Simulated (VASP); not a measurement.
# Te2Au (P-3m1) in VASP: single point with r2SCAN

Aim: the single point of Te2Au with r2SCAN.

All numbers are computed with VASP 6.6.1; they aren't measurements. Logs are shortened: lines on timing, memory, paths and dates and some standing lists are left out, and cuts for length are marked.

### 1 The cell of the first run

It takes space group P-3m1 (No. 164, trigonal). Conventional cell: a = 4.188 Å, b = 4.188 Å, c = 5.177 Å, α = 90.00°, β = 90.00°, γ = 120.00°. Within 3.9 Å of Te (site symmetry 3m) lie 3 Au at 2.84 Å and 6 Te at 3.26 to 3.84 Å. Au (site symmetry -3m) has 6 Te at 2.84 Å within 3.7 Å.

### 2 Single point, r2SCAN

The input, POSCAR:

```
Te2Au
1.0
    4.1882469984      0.0000000000      0.0000000000
   -2.0941234992      3.6271282979      0.0000000000
    0.0000000000      0.0000000000      5.1768756156
Te Au
2 1
Direct
    0.6666666667      0.3333333333      0.2881778709
    0.3333333333      0.6666666667      0.7118221291
    0.0000000000      0.0000000000      0.0000000000
```

The input, INCAR.step1:

```
PREC     = Accurate       # precision mode
ENCUT    = 550            # plane-wave cutoff, eV
ISMEAR   = 0              # smearing method
SIGMA    = 0.1            # smearing width, eV
LREAL    = False          # projectors in reciprocal space
LASPH    = True           # aspherical terms in the spheres
NELM     = 120            # most SCF steps
NBANDS   = 18             # bands
GGA      = PE             # functional
ALGO     = Normal         # electronic algorithm
EDIFF    = 1E-5           # SCF threshold, eV
LWAVE    = True           # write WAVECAR
LCHARG   = False          # write CHGCAR
GGA_COMPAT= False
```

The input, INCAR.step2:

```
PREC     = Accurate       # precision mode
ENCUT    = 550            # plane-wave cutoff, eV
EDIFF    = 1E-6           # SCF threshold, eV
ISMEAR   = 0              # smearing method
SIGMA    = 0.1            # smearing width, eV
LREAL    = False          # projectors in reciprocal space
LASPH    = True           # aspherical terms in the spheres
NELM     = 120            # most SCF steps
ALGO     = Normal         # electronic algorithm
ISIF     = 2              # what is computed and relaxed
LWAVE    = False          # write WAVECAR
LCHARG   = True           # write CHGCAR
METAGGA  = R2SCAN         # meta-GGA
LMIXTAU  = True         
LELF     = True           # ELF
LVHAR    = True         
NBANDS   = 18             # bands
ISTART   = 1            
GGA_COMPAT= False
```

The input, KPOINTS:

```
Automatic mesh
0
Gamma
  12 12 8
```

Potentials or basis: VASP PAW PBE potentials, release 64 (Te, Au).

Started as:

```
$ cat potpaw_PBE.64/Te/POTCAR potpaw_PBE.64/Au/POTCAR > POTCAR
$ cp INCAR.step1 INCAR
$ mpirun -np 1 vasp_std > vasp.out
$ cp INCAR.step2 INCAR
$ mpirun -np 1 vasp_std > vasp.out
```

OUTCAR:

```text
PREC = Accurate
   ENCUT = 550
   EDIFF = 1E-6
   ISMEAR = 0
   LREAL = False
   LASPH = True
   NELM = 120
   ISIF = 2
   METAGGA = R2SCAN
   ISTART = 1

 ion  position               nearest neighbor table
   1  0.667  0.333  0.288-   3 2.84   3 2.84   3 2.84   2 3.26   2 3.26   2 3.26
   2  0.333  0.667  0.712-   3 2.84   3 2.84   3 2.84   1 3.26   1 3.26   1 3.26
   3  0.000  0.000  0.000-   1 2.84   2 2.84   2 2.84   1 2.84   1 2.84   2 2.84

  LATTYP: Found a hexagonal cell.
 ALAT       =     4.1882469984
 C/A-ratio  =     1.2360483079

  Lattice vectors:

 A1 = (   4.1882469984,   0.0000000000,   0.0000000000)
 A2 = (  -2.0941234992,   3.6271282979,   0.0000000000)
 A3 = (   0.0000000000,   0.0000000000,   5.1768756156)

Analysis of symmetry for initial positions (statically):
=====================================================================
 Subroutine PRICEL returns:
 Original cell was already a primitive cell.

 Routine SETGRP: Setting up the symmetry group for a
 hexagonal supercell.

 Subroutine GETGRP returns: Found 12 space group operations
 (whereof 12 operations were pure point group operations)
 out of a pool of 24 trial point group operations.

The static configuration has the point symmetry D_3d.

Analysis of symmetry for dynamics (positions and initial velocities):
=====================================================================
 Subroutine PRICEL returns:
 Original cell was already a primitive cell.

 Routine SETGRP: Setting up the symmetry group for a
 hexagonal supercell.

 Subroutine GETGRP returns: Found 12 space group operations
 (whereof 12 operations were pure point group operations)
 out of a pool of 24 trial point group operations.

The dynamic configuration has the point symmetry D_3d.

 Subroutine INISYM returns: Found 12 space group operations
 (whereof 12 operations are pure point group operations),
 and found     1 'primitive' translations

----------------------------------------------------------------------------------------

                                     Primitive cell

  volume of cell :      78.6435

  direct lattice vectors                    reciprocal lattice vectors
     4.188246998  0.000000000  0.000000000     0.238763378  0.137850100  0.000000000
    -2.094123499  3.627128298  0.000000000     0.000000000  0.275700201  0.000000000
     0.000000000  0.000000000  5.176875616     0.000000000  0.000000000  0.193166704

  length of vectors
     4.188246998  4.188246998  5.176875616     0.275700201  0.275700201  0.193166704

  position of ions in fractional coordinates (direct lattice)
     0.666666667  0.333333333  0.288177871
     0.333333333  0.666666667  0.711822129
     0.000000000  0.000000000  0.000000000

  ion indices of the primitive-cell ions
   primitive index   ion index
                 1           1
                 2           2
                 3           3

----------------------------------------------------------------------------------------

 KPOINTS: Automatic mesh

Automatic generation of k-mesh.
 Grid dimensions read from file:
 generate k-points for:   12   12    8

 Generating k-lattice:

  Cartesian coordinates                     Fractional coordinates (reciprocal lattice)
     0.019896948  0.011487508  0.000000000     0.083333333  0.000000000  0.000000000
     0.000000000  0.022975017  0.000000000     0.000000000  0.083333333  0.000000000
     0.000000000  0.000000000  0.024145838     0.000000000  0.000000000  0.125000000

  Length of vectors
     0.022975017  0.022975017  0.024145838

  Shift w.r.t. Gamma in fractional coordinates (k-lattice)
     0.000000000  0.000000000  0.000000000

 Subroutine IBZKPT returns following result:
 ===========================================

 Found    131 irreducible k-points:

 Following reciprocal coordinates:
            Coordinates               Weight
  0.000000  0.000000  0.000000      1.000000
  0.083333  0.000000  0.000000      6.000000
  0.166667 -0.000000  0.000000      6.000000
  0.250000 -0.000000  0.000000      6.000000
  0.333333 -0.000000  0.000000      6.000000
  0.416667 -0.000000  0.000000      6.000000
[... 16 lines left out ...]
  0.166667 -0.000000  0.125000      6.000000
  0.000000  0.166667  0.125000      6.000000
 [... further k-points ...]
   k-points           NKPTS =    131   k-points in BZ     NKDIM =    131   number of bands    NBANDS=     18
   number of dos      NEDOS =    301   number of ions     NIONS =      3
   total plane-waves  NPLWV =  40960
   dimension x,y,z NGX =    32 NGY =   32 NGZ =   40
   dimension x,y,z NGXF=    64 NGYF=   64 NGZF=   80
   ions per type =               2   1
   NGX,Y,Z   is equivalent  to a cutoff of  12.70, 12.70, 12.85 a.u.
   NGXF,Y,Z  is equivalent  to a cutoff of  25.40, 25.40, 25.69 a.u.
 SYSTEM =  unknown system
   PREC   = accura    normal or accurate (medium, high low for compatibility)
   ISTART =      1    job   : 0-new  1-cont  2-samecut
   ICHARG =      0    charge: 1-file 2-atom 10-const
   ISPIN  =      1    spin polarized calculation?
   LNONCOLLINEAR =      F non collinear calculations
   LSORBIT =      F    spin-orbit coupling
   LASPH  =      T    aspherical Exc in radial PAW
   ENCUT  =  550.0 eV  40.42 Ry    6.36 a.u.   8.01  8.01  9.90*2*pi/ulx,y,z
   NELM   =    120;   NELMIN=  2; NELMDL=  0     # of ELM steps
   EDIFF  = 0.1E-05   stopping-criterion for ELM
   LREAL  =      F    real-space projection
   EDIFFG = 0.1E-04   stopping-criterion for IOM
   NSW    =      0    number of steps for IOM
   IBRION =     -1    ionic relax: 0-MD 1-quasi-New 2-CG
   NFREE  =      0    steps in history (QN), initial steepest desc. (CG)
   ISIF   =      2    stress and relaxation
   ISYM   =      2    0-nonsym 1-usesym 2-fastsym
   POTIM  = 0.5000    time-step for ionic-motion
   TEBEG  =    0.0;   TEEND  =   0.0 temperature during run
   PSTRESS=    0.0 pullay stress
   NELECT =      23.0000    total number of electrons
   NUPDOWN=      -1.0000    fix difference up-down
   EMIN   =  10.00;   EMAX   =-10.00  energy-range for DOS
   EFERMI =   0.00;   METHOD = LEGACY
   ISMEAR =     0;   SIGMA  =   0.10  broadening in eV -4-tet -1-fermi 0-gaus
   EFERMI_NEDOS =   21; number of points for ismear=-14 and -15
   IALGO  =     38    algorithm
   IMIX   =      4    mixing-type and parameters
     AMIX     =   0.40;   BMIX     =  1.00
     AMIX_MAG =   1.60;   BMIX_MAG =  1.00
  volume/ion in A,a.u.               =      26.21       176.90
  Fermi-wavevector in a.u.,A,eV,Ry     =   1.086667  2.053503 16.066373  1.180845
  Thomas-Fermi vector in A             =   2.222809
   LORBIT       =      0    0 simple, 1 ext, 2 COOP (PROOUT), +10 PAW based schemes
   METAGGA = R2SCAN    functional components
   LHFCALC =     F    Hartree Fock is set to
   AEXX    =    0.0000 exact exchange contribution
   IVDW    =     0    specifies the selected vdW correction
   LEPSILON=     F    determine dielectric tensor
   LRPA    =     F    only Hartree local field effects (RPA)
 non-spin polarized calculation
 Gauss-broadening in eV      SIGMA  =   0.10
  energy-cutoff  :      550.00
  volume of cell :       78.64
 maximum number of plane-waves:      2334
   NGX = 17   NGY = 17   NGZ = 19

 number of electron      23.0000000 magnetization

 Free energy of the ion-electron system (eV)
  ---------------------------------------------------
  ext. energy  EPLUGINS =         0.00000000
  ---------------------------------------------------
  free energy    TOTEN  =      -101.60963182 eV

  energy without entropy =     -101.60260438  energy(sigma->0) =     -101.60611810

 E-fermi :   7.4471     XC(G=0): -10.8417

 val. band max:        7.4228064191   @ k =   0.0833   0.0000   0.2500
 cond. band min:       7.4500997108   @ k =   0.0833   0.0833   0.0000
 fundamental gap:      0.0272932917
 Fermi energy:         7.4471220326

 k-point     1 :       0.0000    0.0000    0.0000
  band No.  band energies     occupation
      1      -6.4863      2.00000
      2      -2.9697      2.00000
      3       0.8462      2.00000
      4       1.5141      2.00000
      5       1.5141      2.00000
      6       2.7105      2.00000
[... 10 lines left out ...]
     17      13.7142      0.00000
     18      16.8982      0.00000

 k-point     2 :       0.0833    0.0000    0.0000
  band No.  band energies     occupation
      1      -6.4188      2.00000
      2      -3.0199      2.00000
      3       0.9247      2.00000
      4       1.5434      2.00000
      5       1.5986      2.00000
      6       2.6872      2.00000
[... 10 lines left out ...]
     17      13.7921      0.00000
     18      15.8829      0.00000

 k-point     3 :       0.1667   -0.0000    0.0000
  band No.  band energies     occupation
      1      -6.2204      2.00000
      2      -3.1609      2.00000
      3       1.1470      2.00000
      4       1.6251      2.00000
      5       1.8324      2.00000
      6       2.6011      2.00000
[... 10 lines left out ...]
     17      13.9279      0.00000
     18      14.9698      0.00000

 k-point     4 :       0.2500   -0.0000    0.0000
  band No.  band energies     occupation
      1      -5.9049      2.00000
      2      -3.3734      2.00000
      3       1.4767      2.00000
      4       1.7383      2.00000
      5       2.0840      2.00000
      6       2.3940      2.00000
[... 375 lines left out ...]
      4       1.5802      2.00000
      5       1.6426      2.00000
      6       2.6857      2.00000
[... 10 lines left out ...]
     17      13.7357      0.00000
     18      15.1392      0.00000

 k-point    23 :       0.1667   -0.0000    0.1250
  band No.  band energies     occupation
      1      -6.1506      2.00000
      2      -3.3329      2.00000
      3       1.1156      2.00000
      4       1.5861      2.00000
      5       2.0265      2.00000
      6       2.5246      2.00000
[... 10 lines left out ...]
     17      14.6643      0.00000
     18      14.8487      0.00000

 k-point    24 :       0.0000    0.1667    0.1250
  band No.  band energies     occupation
      1      -6.1437      2.00000
      2      -3.3735      2.00000
      3       1.2496      2.00000
      4       1.6812      2.00000
      5       1.9022      2.00000
      6       2.6329      2.00000
[... 10 lines left out ...]
     17      13.7460      0.00000
     18      14.0510      0.00000

 [... further k-points ...]

------------------------ aborting loop because EDIFF is reached ----------------------------------------

  FORCE on cell =-STRESS in cart. coord.  units (eV):
  Direction    XX          YY          ZZ          XY          YZ          ZX
  --------------------------------------------------------------------------------------
  -------------------------------------------------------------------------------------
  Total       -0.0428774     -0.0428774     -0.0389362      0.0000000     -0.0000000      0.0000000
  in kB       -0.8735267     -0.8735267     -0.7932344      0.0000000     -0.0000000      0.0000000
  external PRESSURE =      -0.8467626 kB  Pullay stress =       0.0000000 kB

 VOLUME and BASIS-vectors are now :
 -----------------------------------------------------------------------------
  energy-cutoff  :      550.00
  volume of cell :       78.64
      direct lattice vectors                 reciprocal lattice vectors
     4.188246998  0.000000000  0.000000000     0.238763378  0.137850100  0.000000000
    -2.094123499  3.627128298  0.000000000     0.000000000  0.275700201  0.000000000
     0.000000000  0.000000000  5.176875616     0.000000000  0.000000000  0.193166704

 POSITION                                       TOTAL-FORCE (eV/Angst)
 -----------------------------------------------------------------------------------
      2.09412      1.20904      1.49186        -0.000000      0.000000      0.000235
     -0.00000      2.41809      3.68501         0.000000     -0.000000     -0.000235
      0.00000      0.00000      0.00000        -0.000000      0.000000      0.000000
 -----------------------------------------------------------------------------------
    total drift:                                0.000000     -0.000000     -0.000000

  FREE ENERGIE OF THE ION-ELECTRON SYSTEM (eV)
  ---------------------------------------------------
  free  energy   TOTEN  =      -101.6096318245 eV

  energy  without entropy=     -101.6026043792  energy(sigma->0) =     -101.60611810
```

It took 6.7 min on 1 thread of Intel Xeon Platinum 8259CL at 2.50GHz (Skylake/Cascade Lake), shared host; peak memory 0.35 GiB.

What came out:

```
Free energy            : -101.6096 eV
Pressure               : -0.1 GPa
Band gap on the k mesh : zero (an odd number of electrons rules out a gap without spin polarisation)
```

Caveat: the PAW data sets were made with another functional, which shifts forces and pressure a little; spin-orbit coupling is left out, which moves the levels of the heavy elements.

The gap in the log of VASP goes by the Fermi energy; the results here count the filled bands.